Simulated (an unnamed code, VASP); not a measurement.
# Cross-check of TiS2 between VASP and the unnamed code

One calculation is typed for both programs; each brings its own data sets. How far apart do they land? The cell is taken from a series of runs on this material, whose earlier steps may have relaxed, scaled, displaced or heated it; both programs get it as it stands.

Program: the unnamed code. Level of theory: plane waves, with VASP 6.6.1 beside it; PBE with D3(BJ). Results are calculated unless marked as measured.

### 1. Starting point

The structure is trigonal, space group P-3m1 (No. 164). Conventional cell: a = 3.359 Å, b = 3.359 Å, c = 5.578 Å, α = 90.00°, β = 90.00°, γ = 120.00°. Nearest to S lie 3 Ti at 2.41 Å. Ti has 6 S at 2.41 Å nearest. Farther neighbours and most contacts between anions are not listed.

Structure file:

```
S Ti
1.0
     3.35861    0.00000    0.00000
    -1.67930    2.90864    0.00000
     0.00000    0.00000    5.57838
S Ti
2 1
Direct
  0.33333 0.66667 0.25649
  0.66667 0.33333 0.74351
  0.00000 0.00000 0.00000
```

### 2. VASP: zone-centre phonons, PBE with D3(BJ)

Second derivatives magnify differences that forces hide, and they need a tight electronic threshold.

Lines of VASP's logs that name or quote its potential files are left out.

File INCAR:

```
SYSTEM = TiS2
PREC = Accurate
ENCUT = 500
EDIFF = 1E-08
NELM = 120
ISMEAR = 1
SIGMA = 0.2
LREAL = .FALSE.
ALGO = Normal
GGA = PE
IVDW = 12
NBANDS = 18
LASPH = .TRUE.
LORBIT = 11
LWAVE = .FALSE.
LCHARG = .FALSE.
ISIF = 2
IBRION = 6
NFREE = 2
POTIM = 0.015
NSW = 1
GGA_COMPAT = .FALSE.
KPAR = 2
```

File POSCAR:

```
TiS2
1.0
    3.3586063154      0.0000000000      0.0000000000
   -1.6793031577      2.9086383904      0.0000000000
    0.0000000000      0.0000000000      5.5783751702
S Ti
2 1
Direct
    0.3333333331      0.6666666669      0.2564944723
    0.6666666669      0.3333333331      0.7435055277
    0.0000000000      0.0000000000      0.0000000000
```

File KPOINTS:

```
Automatic mesh
0
Gamma
15 15 8
0 0 0
```

The projector-augmented-wave data sets are S and Ti_sv (PBE family, release 64).

Launch:

```bash
$ mpirun -np 2 vasp_std
```

Numbers of over 12 decimals in the logs are rounded to 6 here.

The log of the run:

```text
[banner, memory and clock lines left out]
running    2 mpi-ranks, on    1 nodes
 distrk:  each k-point on    1 cores,    2 groups
 distr:  one band on    1 cores,    1 groups

 POSCAR found type information on POSCAR S Ti
 POSCAR found :  2 types and       3 ions
 LDA part: xc-table for (Slater+PW92), standard interpolation
 POSCAR, INCAR and KPOINTS ok, starting setup
 FFT: planning ... GRIDC
 FFT: planning ... GRID_SOFT
 FFT: planning ... GRID
 WAVECAR not read
 entering main loop
       N       E                     dE             d eps       ncg     rms          rms(c)
DAV:   1     0.207679344380E+03    0.20768E+03   -0.11575E+04  6912   0.132E+03
DAV:   2    -0.245880135795E+01   -0.21014E+03   -0.20420E+03  7336   0.349E+02
DAV:   3    -0.227028016000E+02   -0.20244E+02   -0.19792E+02  9782   0.103E+02
DAV:   4    -0.234718249790E+02   -0.76902E+00   -0.76754E+00  9002   0.189E+01
DAV:   5    -0.235007263550E+02   -0.28901E-01   -0.28894E-01 10292   0.339E+00    0.149E+01
DAV:   6    -0.209693295445E+02    0.25314E+01   -0.30396E+01  8230   0.465E+01    0.108E+01
DAV:   7    -0.201557669935E+02    0.81356E+00   -0.16338E+01  8606   0.304E+01    0.613E+00
DAV:   8    -0.199434474895E+02    0.21232E+00   -0.29527E+00  7984   0.142E+01    0.271E+00
DAV:   9    -0.198871110290E+02    0.56336E-01   -0.41123E-01  8344   0.516E+00    0.684E-01
DAV:  10    -0.198874012402E+02   -0.29021E-03   -0.20207E-02  7986   0.118E+00    0.372E-01
DAV:  11    -0.198892791731E+02   -0.18779E-02   -0.12363E-02 10314   0.822E-01    0.378E-01
DAV:  12    -0.198874172238E+02    0.18619E-02   -0.77868E-03  9500   0.639E-01    0.850E-02
DAV:  13    -0.198874586485E+02   -0.41425E-04   -0.19638E-04  7782   0.108E-01    0.628E-02
DAV:  14    -0.198874275643E+02    0.31084E-04   -0.11841E-04  9306   0.744E-02    0.109E-02
DAV:  15    -0.198874279325E+02   -0.36823E-06   -0.35104E-06  7716   0.147E-02    0.923E-03
DAV:  16    -0.198874271325E+02    0.80008E-06   -0.52200E-06  8936   0.152E-02    0.244E-03
DAV:  17    -0.198874272258E+02   -0.93313E-07   -0.36627E-07  8064   0.523E-03    0.150E-03
DAV:  18    -0.198874272182E+02    0.75638E-08   -0.40344E-08  6762   0.183E-03
   1 F= -.21104393E+02 E0= -.21105070E+02  d E =0.202918E-02
[... from here on, the cycles between the ionic steps are left out ...]
   2 F= -.21103925E+02 E0= -.21104600E+02  d E =0.202467E-02
   3 F= -.21103925E+02 E0= -.21104600E+02  d E =0.202470E-02
   4 F= -.21103273E+02 E0= -.21103936E+02  d E =0.198891E-02
   5 F= -.21103166E+02 E0= -.21103852E+02  d E =0.205697E-02
   6 F= -.21104075E+02 E0= -.21104746E+02  d E =0.201353E-02
   7 F= -.21104075E+02 E0= -.21104746E+02  d E =0.201353E-02
   8 F= -.21102756E+02 E0= -.21103430E+02  d E =0.202228E-02
 Finite differences progress:
  Degree of freedom:   4/  4
  Displacement:        1/  2
  Total:               7/  8
 bond charge predicted
       N       E                     dE             d eps       ncg     rms          rms(c)
DAV:   1    -0.198578894756E+02    0.27898E-01   -0.24623E+00  8816   0.367E+01    0.435E-01
DAV:   2    -0.198854566361E+02   -0.27567E-01   -0.30564E-01  6918   0.465E+00    0.221E-01
DAV:   3    -0.198858220256E+02   -0.36539E-03   -0.62247E-03  9058   0.710E-01    0.132E-01
DAV:   4    -0.198857945380E+02    0.27488E-04   -0.14550E-03  8784   0.310E-01    0.849E-02
DAV:   5    -0.198857819177E+02    0.12620E-04   -0.32226E-04  8716   0.150E-01    0.324E-02
DAV:   6    -0.198857870597E+02   -0.51421E-05   -0.21297E-05  8492   0.391E-02    0.221E-02
DAV:   7    -0.198857873949E+02   -0.33517E-06   -0.29716E-06  8148   0.132E-02    0.829E-03
DAV:   8    -0.198857875282E+02   -0.13324E-06   -0.10489E-06  8206   0.779E-03    0.186E-03
DAV:   9    -0.198857875133E+02    0.14880E-07   -0.17073E-07  7982   0.324E-03    0.205E-03
DAV:  10    -0.198857875127E+02    0.56207E-09   -0.91794E-09  4440   0.674E-04
   9 F= -.21102756E+02 E0= -.21103430E+02  d E =0.202226E-02
 Finite differences progress:
  Degree of freedom:   4/  4
  Displacement:        2/  2
  Total:               8/  8
```

OUTCAR, selected parts (step 2):

```text
ion  position               nearest neighbor table
   1  0.333  0.667  0.256-   3 2.41   3 2.41   3 2.41
   2  0.667  0.333  0.744-   3 2.41   3 2.41   3 2.41
   3  0.000  0.000  0.000-   1 2.41   2 2.41   1 2.41   2 2.41   2 2.41   1 2.41

  LATTYP: Found a hexagonal cell.
 ALAT       =     3.3586063154
 C/A-ratio  =     1.6609196334

 Subroutine GETGRP returns: Found 12 space group operations
 (whereof 12 operations were pure point group operations)

The static configuration has the point symmetry D_3d.

 Found    192 irreducible k-points:

   k-points           NKPTS =    192   k-points in BZ     NKDIM =    192   number of bands    NBANDS=     18

   dimension x,y,z NGX =    24 NGY =   24 NGZ =   42
   dimension x,y,z NGXF=    48 NGYF=   48 NGZF=   84

   ENCUT  =  500.0 eV  36.75 Ry    6.06 a.u.   6.12  6.12 10.17*2*pi/ulx,y,z

   NELECT =      24.0000    total number of electrons

 k-points in reciprocal lattice and weights: Automatic mesh
   0.00000000  0.00000000  0.00000000       0.001
   0.06666667 -0.00000000  0.00000000       0.003
   0.13333333 -0.00000000  0.00000000       0.003
   0.20000000 -0.00000000  0.00000000       0.003
   0.26666667 -0.00000000  0.00000000       0.003
   0.33333333 -0.00000000  0.00000000       0.003
   0.40000000 -0.00000000  0.00000000       0.003
   0.46666667 -0.00000000  0.00000000       0.003
   0.06666667  0.06666667  0.00000000       0.003
[...]
0.33333333  0.26666667  0.50000000       0.007
   0.33333333  0.33333333  0.50000000       0.001

 Edisp (eV)   -1.21697

 average (electrostatic) potential at core
       1 -85.1690       2 -85.2197       3 -75.6283

 E-fermi :   6.0186

 k-point     1 :       0.0000    0.0000    0.0000
  band No.  band energies     occupation
    ...
      5      -7.9572      2.00000
      6      -6.1188      2.00000
      7       0.3929      2.00000
      8       3.2715      2.00000
      9       3.2715      2.00000
     10       6.1082      0.31988
     11       6.2021     -0.02863
     12       6.2021     -0.02863
     13       6.5718     -0.00065
     14       6.5718     -0.00065
    ...

 k-point     2 :       0.0667   -0.0000    0.0000
  band No.  band energies     occupation
    ...
      7       0.4618      2.00000
      8       3.1641      2.00000
      9       3.2907      2.00000
     10       5.6590      2.02902
     11       5.8718      1.94253
     12       6.0967      0.39144
     13       6.7029     -0.00001
     14       6.8770     -0.00000
     15       7.0343     -0.00000
     16       9.4117     -0.00000
    ...

 k-point     3 :       0.1333   -0.0000    0.0000
  band No.  band energies     occupation
    ...
      8       2.8987      2.00000
      9       3.3413      2.00000
     10       4.7487      2.00000
     11       5.4324      2.00027
     12       5.9634      1.44835
     13       6.6562     -0.00006
     14       7.2310     -0.00000
     15       7.2906     -0.00000
     16       9.3100     -0.00000
     17       9.4848     -0.00000
    ...

 Edisp (eV)   -1.21697

  Total      -0.02984    -0.02984    -0.17459    -0.00000     0.00000     0.00000
  in kB      -0.87741    -0.87741    -5.13312    -0.00000     0.00000     0.00000
  external pressure =       -2.30 kB  Pullay stress =        0.00 kB

  energy-cutoff  :      500.00
  volume of cell :       54.49
      direct lattice vectors                 reciprocal lattice vectors
     3.358606315  0.000000000  0.000000000     0.297742547  0.171901740  0.000000000
    -1.679303158  2.908638390  0.000000000     0.000000000  0.343803480  0.000000000
     0.000000000  0.000000000  5.578375170     0.000000000  0.000000000  0.179263669

 POSITION                                       TOTAL-FORCE (eV/Angst)
 -----------------------------------------------------------------------------------
     -0.00000      1.93909      1.43082        -0.000000      0.000000     -0.104955
      1.67930      0.96955      4.14755        -0.000000      0.000000     -0.113328
      0.00000      0.00000     -0.01500         0.000000     -0.000000      0.218283
 -----------------------------------------------------------------------------------
    total drift:                                0.000001     -0.000000      0.000342

  FREE ENERGIE OF THE ION-ELECTRON SYSTEM (eV)
  ---------------------------------------------------
  free  energy   TOTEN  =       -21.1027561176 eV

  energy  without entropy=      -21.1047783806  energy(sigma->0) =      -21.10343021

 Eigenvectors and eigenvalues of the dynamical matrix
 ----------------------------------------------------

   1 f  =   11.387175 THz    71.547733 2PiTHz  379.835284 cm-1    47.093552 meV
             X         Y         Z           dx          dy          dz
     -0.000000  1.939092  1.430822    -0.000000    0.000000   -0.462152
      1.679303  0.969546  4.147553    -0.000000    0.000000   -0.462152
      0.000000  0.000000  0.000000     0.000000   -0.000000    0.756856

   2 f  =   10.189317 THz    64.021370 2PiTHz  339.879045 cm-1    42.139612 meV
             X         Y         Z           dx          dy          dz
     -0.000000  1.939092  1.430822     0.000000   -0.000000    0.707107
      1.679303  0.969546  4.147553    -0.000000   -0.000000   -0.707107
      0.000000  0.000000  0.000000     0.000000   -0.000000   -0.000000

   3 f  =    7.260240 THz    45.617432 2PiTHz  242.175530 cm-1    30.025925 meV
             X         Y         Z           dx          dy          dz
     -0.000000  1.939092  1.430822     0.707107    0.000000   -0.000000
      1.679303  0.969546  4.147553    -0.707107   -0.000000    0.000000
      0.000000  0.000000  0.000000     0.000000   -0.000000    0.000000

   4 f  =    7.260240 THz    45.617432 2PiTHz  242.175530 cm-1    30.025925 meV
             X         Y         Z           dx          dy          dz
     -0.000000  1.939092  1.430822     0.000000   -0.707107    0.000000
      1.679303  0.969546  4.147553    -0.000000    0.707107   -0.000000
      0.000000  0.000000  0.000000     0.000000    0.000000   -0.000000

   5 f  =    5.003634 THz    31.438758 2PiTHz  166.903255 cm-1    20.693357 meV
             X         Y         Z           dx          dy          dz
     -0.000000  1.939092  1.430822    -0.461857    0.000003    0.000000
      1.679303  0.969546  4.147553    -0.461857    0.000003    0.000000
      0.000000  0.000000  0.000000     0.757216   -0.000005   -0.000000

   6 f  =    5.003634 THz    31.438758 2PiTHz  166.903255 cm-1    20.693357 meV
             X         Y         Z           dx          dy          dz
     -0.000000  1.939092  1.430822     0.000003    0.461857   -0.000000
      1.679303  0.969546  4.147553     0.000003    0.461857   -0.000000
      0.000000  0.000000  0.000000    -0.000005   -0.757216   -0.000000

   7 f/i=    0.003283 THz     0.020625 2PiTHz    0.109494 cm-1     0.013575 meV
             X         Y         Z           dx          dy          dz
     -0.000000  1.939092  1.430822    -0.000000    0.000000    0.535178
      1.679303  0.969546  4.147553    -0.000000    0.000000    0.535178
      0.000000  0.000000  0.000000    -0.000000    0.000000    0.653582

   8 f/i=    0.004199 THz     0.026382 2PiTHz    0.140060 cm-1     0.017365 meV
             X         Y         Z           dx          dy          dz
     -0.000000  1.939092  1.430822    -0.019274   -0.535086    0.000000
      1.679303  0.969546  4.147553    -0.019274   -0.535086    0.000000
      0.000000  0.000000  0.000000    -0.023511   -0.652741    0.000000

   9 f/i=    0.004199 THz     0.026382 2PiTHz    0.140060 cm-1     0.017365 meV
             X         Y         Z           dx          dy          dz
     -0.000000  1.939092  1.430822    -0.535086    0.019274   -0.000000
      1.679303  0.969546  4.147553    -0.535086    0.019274   -0.000000
      0.000000  0.000000  0.000000    -0.652741    0.023511   -0.000000

 ELASTIC MODULI CONTR FROM IONIC RELAXATION (kBar)
 Direction    XX          YY          ZZ          XY          YZ          ZX
 --------------------------------------------------------------------------------
 XX        -393.4895   -277.5186   -634.0506     -0.0000    202.3693      0.0000
 YY        -277.5186   -393.4895   -634.0506     -0.0000   -202.3693      0.0000
 ZZ        -634.0506   -634.0506  -1198.2571     -0.0000      0.0000      0.0000
 XY          -0.0000     -0.0000     -0.0000    -57.9854     -0.0000    202.3692
 YZ         202.3693   -202.3693      0.0000     -0.0000   -706.2692      0.0000
 ZX           0.0000      0.0000      0.0000    202.3692      0.0000   -706.2683
 --------------------------------------------------------------------------------

 total charge
# of ion       s       p       d       tot
------------------------------------------
    1        1.358   2.378   0.000   3.736
    2        1.358   2.378   0.000   3.736
    3        2.192   6.201   1.829  10.222
--------------------------------------------------
tot          4.907  10.957   1.829  17.694

[... 3 further parts left out ...]
```

The last energy, forces, stress and levels in OUTCAR belong to the last displaced cell, not to the cell of POSCAR.

Levels, forces or a CONTCAR printed for this step are those of its last displaced cell, not of the structure at rest.

(Part 1 of 2 ends here.)

[Lines on the potential files, build, host, timing and source positions are cut from VASP's logs without a mark.]

[Logs are printed without paths, hosts, clocks, repeated set-up lines and the standing remarks that a program may print on its own settings, such as how far it seeks lower states.]

[Hosts, paths, dates, database ids (printed as entryN), source tags and the programs' standing remarks are cut or masked in the printed files.]

[VASP runs that did not converge can be left out without a line of their own.]
